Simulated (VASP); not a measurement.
# KLuS2 (R-3m) in VASP: single point with r2SCAN

Aim: the single point of KLuS2 with r2SCAN.

All numbers are computed with VASP 6.6.1; they aren't measurements. Logs are shortened: lines on timing, memory, paths and dates and some standing lists are left out, and cuts for length are marked.

### 1 The cell of the first run

Symmetry: R-3m, No. 166, trigonal system. The conventional cell has a = 3.952 Å, b = 3.952 Å, c = 21.900 Å, α = 90.00°, β = 90.00°, γ = 120.00°. Lu (site symmetry -3m) has 6 S at 2.71 Å within 3.6 Å. Within 4.2 Å of K (site symmetry -3m) lie 6 S at 3.17 Å and 6 K at 3.95 Å. Within 3.6 Å of S (site symmetry 3m) lie 3 Lu at 2.71 Å and 3 K at 3.17 Å.

### 2 Single point, r2SCAN

POSCAR reads:

```
KLuS2
1.0
    3.9517841679      0.0000000000      0.0000000000
   -1.9758920839      3.4223454797     -0.0000000783
   -1.9758920839      1.1407819936      7.3001479724
Lu K S
1 1 2
Direct
    0.5000000000      0.5000000000      0.5000000000
    0.0000000000      0.0000000000      0.0000000000
    0.2330853608      0.7669146392      0.6992560824
    0.7669146392      0.2330853608      0.3007439176
```

INCAR.step1 reads:

```
SYSTEM = KLuS2
  PREC = Accurate
  ENCUT = 520
  ISMEAR = -1
  SIGMA = 0.1
  LREAL = .FALSE.
  LASPH = .TRUE.
  NELM = 100
  NBANDS = 31
  GGA = PE
  ALGO = Normal
  EDIFF = 1E-4
  LWAVE = .TRUE.
  LCHARG = .FALSE.
```

INCAR.step2 reads:

```
SYSTEM = KLuS2
  PREC = Accurate
  ENCUT = 520
  EDIFF = 1E-6
  ISMEAR = -1
  SIGMA = 0.1
  LREAL = .FALSE.
  LASPH = .TRUE.
  NELM = 100
  ALGO = Normal
  ISIF = 2
  LWAVE = .FALSE.
  LCHARG = .FALSE.
  METAGGA = R2SCAN
  LMIXTAU = .TRUE.
  NBANDS = 31
  ISTART = 1
```

KPOINTS reads:

```
regular mesh
0
G
  6 6 6
  0 0 0
```

Potentials or basis: VASP PAW PBE potentials, release 64 (Lu, K_sv, S).

Launch:

```console
cat potpaw_PBE.64/Lu/POTCAR potpaw_PBE.64/K_sv/POTCAR potpaw_PBE.64/S/POTCAR > POTCAR
cp INCAR.step1 INCAR
mpirun -np 1 vasp_std > vasp.out
cp INCAR.step2 INCAR
mpirun -np 1 vasp_std > vasp.out
```

OUTCAR:

```text
SYSTEM = KLuS2
   PREC = Accurate
   ENCUT = 520
   EDIFF = 1E-6
   ISMEAR = -1
   LREAL = .FALSE.
   LASPH = .TRUE.
   NELM = 100
   ISIF = 2
   METAGGA = R2SCAN
   ISTART = 1

 ion  position               nearest neighbor table
   1  0.500  0.500  0.500-   3 2.71   4 2.71   4 2.71   3 2.71   3 2.71   4 2.71
   2  0.000  0.000  0.000-   3 3.17   4 3.17   3 3.17   4 3.17   4 3.17   3 3.17
   3  0.233  0.767  0.699-   1 2.71   1 2.71   1 2.71   2 3.17   2 3.17   2 3.17
   4  0.767  0.233  0.301-   1 2.71   1 2.71   1 2.71   2 3.17   2 3.17   2 3.17

  LATTYP: Found a trigonal (rhomboedric) cell.
 ALAT       =     7.6483784885
 COS(alpha) =     0.8665195397

  Lattice vectors:

 A1 = (   0.0000000000,  -2.2815634861,   7.3001480507)
 A2 = (   1.9758920840,   1.1407819936,   7.3001479724)
 A3 = (  -1.9758920839,   1.1407819936,   7.3001479724)

Analysis of symmetry for initial positions (statically):
=====================================================================
 Subroutine PRICEL returns:
 Original cell was already a primitive cell.

 Routine SETGRP: Setting up the symmetry group for a
 trigonal (rhombohedral) supercell.

 Subroutine GETGRP returns: Found 12 space group operations
 (whereof 12 operations were pure point group operations)
 out of a pool of 12 trial point group operations.

The static configuration has the point symmetry D_3d.

Analysis of symmetry for dynamics (positions and initial velocities):
=====================================================================
 Subroutine PRICEL returns:
 Original cell was already a primitive cell.

 Routine SETGRP: Setting up the symmetry group for a
 trigonal (rhombohedral) supercell.

 Subroutine GETGRP returns: Found 12 space group operations
 (whereof 12 operations were pure point group operations)
 out of a pool of 12 trial point group operations.

The dynamic configuration has the point symmetry D_3d.

 Subroutine INISYM returns: Found 12 space group operations
 (whereof 12 operations are pure point group operations),
 and found     1 'primitive' translations

----------------------------------------------------------------------------------------

                                     Primitive cell

  volume of cell :      98.7299

  direct lattice vectors                    reciprocal lattice vectors
     3.951784168  0.000000000  0.000000000     0.253050257  0.146098635  0.045661171
    -1.975892084  3.422345480 -0.000000078     0.000000000  0.292197267 -0.045661181
    -1.975892084  1.140781994  7.300147972     0.000000000  0.000000003  0.136983524

  length of vectors
     3.951784168  3.951784168  7.648378488     0.295743447  0.295743447  0.136983524

  position of ions in fractional coordinates (direct lattice)
     0.500000000  0.500000000  0.500000000
     0.000000000  0.000000000  0.000000000
     0.233085361  0.766914639  0.699256082
     0.766914639  0.233085361  0.300743918

  ion indices of the primitive-cell ions
   primitive index   ion index
                 1           1
                 2           2
                 3           3
                 4           4

----------------------------------------------------------------------------------------

 KPOINTS: regular mesh

Automatic generation of k-mesh.
 Grid dimensions read from file:
 generate k-points for:    6    6    6

 Generating k-lattice:

  Cartesian coordinates                     Fractional coordinates (reciprocal lattice)
     0.042175043  0.024349773  0.007610195     0.166666667 -0.000000000 -0.000000000
     0.000000000  0.048699545 -0.007610197     0.000000000  0.166666667  0.000000000
     0.000000000  0.000000001  0.022830587     0.000000000 -0.000000000  0.166666667

  Length of vectors
     0.049290574  0.049290574  0.022830587

  Shift w.r.t. Gamma in fractional coordinates (k-lattice)
     0.000000000  0.000000000  0.000000000

 Subroutine IBZKPT returns following result:
 ===========================================

 Found     32 irreducible k-points:

 Following reciprocal coordinates:
            Coordinates               Weight
  0.000000  0.000000  0.000000      1.000000
  0.166667  0.000000  0.000000      6.000000
  0.333333  0.000000  0.000000      6.000000
  0.500000  0.000000  0.000000      3.000000
  0.166667  0.166667  0.000000      6.000000
  0.333333  0.166667  0.000000     12.000000
[... 16 lines left out ...]
  0.500000  0.500000  0.166667      6.000000
  0.166667 -0.333333  0.166667     12.000000
 [... further k-points ...]
   k-points           NKPTS =     32   k-points in BZ     NKDIM =     32   number of bands    NBANDS=     31
   number of dos      NEDOS =    301   number of ions     NIONS =      4
   total plane-waves  NPLWV =  54000
   dimension x,y,z NGX =    30 NGY =   30 NGZ =   60
   dimension x,y,z NGXF=    60 NGYF=   60 NGZF=  120
   ions per type =               1   1   2
   NGX,Y,Z   is equivalent  to a cutoff of  12.62, 12.62, 13.04 a.u.
   NGXF,Y,Z  is equivalent  to a cutoff of  25.24, 25.24, 26.08 a.u.
 SYSTEM =  KLuS2
   PREC   = accura    normal or accurate (medium, high low for compatibility)
   ISTART =      1    job   : 0-new  1-cont  2-samecut
   ICHARG =      0    charge: 1-file 2-atom 10-const
   ISPIN  =      1    spin polarized calculation?
   LNONCOLLINEAR =      F non collinear calculations
   LSORBIT =      F    spin-orbit coupling
   LASPH  =      T    aspherical Exc in radial PAW
   ENCUT  =  520.0 eV  38.22 Ry    6.18 a.u.   7.35  7.35 14.22*2*pi/ulx,y,z
   NELM   =    100;   NELMIN=  2; NELMDL=  0     # of ELM steps
   EDIFF  = 0.1E-05   stopping-criterion for ELM
   LREAL  =      F    real-space projection
   EDIFFG = 0.1E-04   stopping-criterion for IOM
   NSW    =      0    number of steps for IOM
   IBRION =     -1    ionic relax: 0-MD 1-quasi-New 2-CG
   NFREE  =      0    steps in history (QN), initial steepest desc. (CG)
   ISIF   =      2    stress and relaxation
   ISYM   =      2    0-nonsym 1-usesym 2-fastsym
   POTIM  = 0.5000    time-step for ionic-motion
   TEBEG  =    0.0;   TEEND  =   0.0 temperature during run
   PSTRESS=    0.0 pullay stress
   NELECT =      46.0000    total number of electrons
   NUPDOWN=      -1.0000    fix difference up-down
   EMIN   =  10.00;   EMAX   =-10.00  energy-range for DOS
   EFERMI =   0.00;   METHOD = LEGACY
   ISMEAR =    -1;   SIGMA  =   0.10  broadening in eV -4-tet -1-fermi 0-gaus
   EFERMI_NEDOS =   21; number of points for ismear=-14 and -15
   IALGO  =     38    algorithm
   IMIX   =      4    mixing-type and parameters
     AMIX     =   0.40;   BMIX     =  1.00
     AMIX_MAG =   1.60;   BMIX_MAG =  1.00
  volume/ion in A,a.u.               =      24.68       166.57
  Fermi-wavevector in a.u.,A,eV,Ry     =   1.269145  2.398336 21.915294  1.610729
  Thomas-Fermi vector in A             =   2.402202
   LORBIT       =      0    0 simple, 1 ext, 2 COOP (PROOUT), +10 PAW based schemes
   METAGGA = R2SCAN    functional components
   LHFCALC =     F    Hartree Fock is set to
   AEXX    =    0.0000 exact exchange contribution
   IVDW    =     0    specifies the selected vdW correction
   LEPSILON=     F    determine dielectric tensor
   LRPA    =     F    only Hartree local field effects (RPA)
 non-spin polarized calculation
  energy-cutoff  :      520.00
  volume of cell :       98.73
 maximum number of plane-waves:      2698
 NGX is ok and might be reduce to    30
   NGX = 15   NGY = 15   NGZ = 29

 number of electron      46.0000000 magnetization

 Free energy of the ion-electron system (eV)
  ---------------------------------------------------
  ext. energy  EPLUGINS =         0.00000000
  ---------------------------------------------------
  free energy    TOTEN  =       -68.64360804 eV

  energy without entropy =      -68.64360774  energy(sigma->0) =      -68.64360789

 E-fermi :   2.8602     XC(G=0):  -9.8482

 val. band max:        1.4837140862   @ k =   0.0000   0.0000   0.0000
 cond. band min:       4.1923136106   @ k =   0.5000   0.5000  -0.0000
 fundamental gap:      2.7085995243
 Fermi energy:         2.8601990373

 k-point     1 :       0.0000    0.0000    0.0000
  band No.  band energies     occupation
      1     -55.0788      2.00000
      2     -28.8214      2.00000
      3     -25.1480      2.00000
      4     -25.0330      2.00000
      5     -25.0329      2.00000
      6     -11.7553      2.00000
[... 23 lines left out ...]
     30       7.7444      0.00000
     31       8.9863      0.00000

 k-point     2 :       0.1667    0.0000    0.0000
  band No.  band energies     occupation
      1     -55.0780      2.00000
      2     -28.8148      2.00000
      3     -25.1409      2.00000
      4     -25.0659      2.00000
      5     -25.0400      2.00000
      6     -11.7055      2.00000
[... 23 lines left out ...]
     30       8.4571      0.00000
     31       9.4718      0.00000

 k-point     3 :       0.3333    0.0000    0.0000
  band No.  band energies     occupation
      1     -55.0764      2.00000
      2     -28.8014      2.00000
      3     -25.1341      2.00000
      4     -25.1234      2.00000
      5     -25.0541      2.00000
      6     -11.7925      2.00000
[... 23 lines left out ...]
     30       8.6010      0.00000
     31       9.3491      0.00000

 k-point     4 :       0.5000    0.0000    0.0000
  band No.  band energies     occupation
      1     -55.0756      2.00000
      2     -28.7947      2.00000
      3     -25.1640      2.00000
      4     -25.1183      2.00000
      5     -25.0612      2.00000
      6     -11.8775      2.00000
[... 23 lines left out ...]
     30       8.9862      0.00000
     31       9.4550      0.00000

 k-point     5 :       0.1667    0.1667    0.0000
  band No.  band energies     occupation
      1     -55.0768      2.00000
      2     -28.8048      2.00000
      3     -25.1302      2.00000
      4     -25.1085      2.00000
      5     -25.0569      2.00000
      6     -11.7250      2.00000
[... 23 lines left out ...]
     30       9.1140      0.00000
     31       9.3472      0.00000
[... 542 lines left out ...]
     30       9.3979      0.00000
     31       9.5858      0.00000

 k-point    22 :       0.3333    0.5000    0.1667
  band No.  band energies     occupation
      1     -55.0756      2.00000
      2     -28.7947      2.00000
      3     -25.1465      2.00000
      4     -25.1189      2.00000
      5     -25.0785      2.00000
      6     -11.8161      2.00000
[... 23 lines left out ...]
     30       9.2724      0.00000
     31       9.4540      0.00000

 k-point    23 :       0.5000    0.5000    0.1667
  band No.  band energies     occupation
      1     -55.0756      2.00000
      2     -28.7947      2.00000
      3     -25.1640      2.00000
      4     -25.1184      2.00000
      5     -25.0612      2.00000
      6     -11.8691      2.00000
[... 23 lines left out ...]
     30       8.8382      0.00000
     31       9.5483      0.00000

 k-point    24 :       0.1667   -0.3333    0.1667
  band No.  band energies     occupation
      1     -55.0768      2.00000
      2     -28.8048      2.00000
      3     -25.1302      2.00000
      4     -25.1085      2.00000
      5     -25.0569      2.00000
      6     -11.7171      2.00000
[... 23 lines left out ...]
     30       8.8173      0.00000
     31       9.4566      0.00000

 [... further k-points ...]

------------------------ aborting loop because EDIFF is reached ----------------------------------------

  FORCE on cell =-STRESS in cart. coord.  units (eV):
  Direction    XX          YY          ZZ          XY          YZ          ZX
  --------------------------------------------------------------------------------------
  -------------------------------------------------------------------------------------
  Total        0.1183122      0.1183122      0.1087453      0.0000000     -0.0000000      0.0000000
  in kB        1.9199564      1.9199564      1.7647063      0.0000000     -0.0000000      0.0000000
  external PRESSURE =       1.8682064 kB  Pullay stress =       0.0000000 kB

 VOLUME and BASIS-vectors are now :
 -----------------------------------------------------------------------------
  energy-cutoff  :      520.00
  volume of cell :       98.73
      direct lattice vectors                 reciprocal lattice vectors
     3.951784168  0.000000000  0.000000000     0.253050257  0.146098635  0.045661171
    -1.975892084  3.422345480 -0.000000078     0.000000000  0.292197267 -0.045661181
    -1.975892084  1.140781994  7.300147972     0.000000000  0.000000003  0.136983524

 POSITION                                       TOTAL-FORCE (eV/Angst)
 -----------------------------------------------------------------------------------
      0.00000      2.28156      3.65007        -0.000000      0.000000     -0.000000
      0.00000      0.00000      0.00000         0.000000      0.000000     -0.000000
     -1.97589      3.42235      5.10467         0.000000      0.000000      0.037604
      1.97589      1.14078      2.19548        -0.000000     -0.000000     -0.037604
 -----------------------------------------------------------------------------------
    total drift:                               -0.000000      0.000000      0.000000

  FREE ENERGIE OF THE ION-ELECTRON SYSTEM (eV)
  ---------------------------------------------------
  free  energy   TOTEN  =       -68.6436080379 eV

  energy  without entropy=      -68.6436077443  energy(sigma->0) =      -68.64360789
```

Run time: 5.6 min. Hardware: 1 thread of Intel Xeon Platinum 8375C at 2.90GHz (Ice Lake), shared host; peak memory 0.3 GiB.

What came out:

* Free energy: -68.6436 eV
* Pressure: 0.2 GPa
* Largest force: 0.038 eV/Å
* Band gap on the k mesh: 2.71 eV, indirect (least direct gap 3.58 eV)

Forces on the atoms (eV/Å):
```
Lu   0.000  0.000  0.000
K    0.000  0.000  0.000
S    0.000  0.000  0.038
S    0.000  0.000 -0.038
```

Caveat: the PAW data sets were made with another functional, which shifts forces and pressure a little; spin-orbit coupling is left out, which moves the levels of the heavy elements.
